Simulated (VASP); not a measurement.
CdIn under changes of volume

One of the cells (25.137 Å³/atom); the others are scaled copies at fixed shape and fractional positions:

```
CELL_PARAMETERS angstrom
3.16091 0.00000 0.00000
-1.58046 2.73743 0.00000
0.00000 0.00000 5.81007
ATOMIC_POSITIONS crystal
In 0.66667 0.33333 0.00000
Cd 0.00000 0.00000 0.50000
```

The cell comes from a database or a generator and needn't be the stable form of this composition.

- Program: VASP 6.6.1
- Functional: PBE
- Potentials or basis: VASP PAW PBE potentials, release 64 (In_d, Cd)
- Cutoff: 520 eV
- k mesh: 10 × 10 × 5
- Occupations: fermi-dirac, width 0.05 eV
- Spin: no spin polarisation

| volume (Å³/atom) | energy over the lowest point (meV/atom) | pressure (GPa) |
| --- | --- | --- |
| 23.165 | 42.37 | 5.3 |
| 23.658 | 27.82 | 4.1 |
| 24.151 | ? | ? |
| 25.137 | 3.44 | 1.3 |
| 25.629 | 0.63 | 0.5 |
| 26.122 | 0.00 | -0.1 |

Q: What does the run at 24.151 Å³/atom give?

A: Energy over the lowest point 16.71 meV/atom; pressure 3.0 GPa.

Worked out: A Birch-Murnaghan fit of order 3 (a polynomial in V^(-2/3)) to the other rows has its minimum at 26.03 Å³/atom with B0 = V·E''(V) = 34 GPa and B' = 5.0 at fixed shape and positions, which overstates the stiffness. It gives 16.72 meV/atom at 24.151 Å³/atom, against the run's 16.71, and -dE/dV = 3.1 GPa, against 3.0.

Energies are extrapolated to zero smearing.

Timing: 6 timed runs behind this (PBE equation of state; inputs of 2 atoms) took 18 to 24 s of wall time each (median 20 s), on one MPI rank of AMD EPYC 9R45 (Zen 5). Launch command: `mpirun -np 1 vasp_std > vasp.out`. The hosts were shared, so the times are rough.
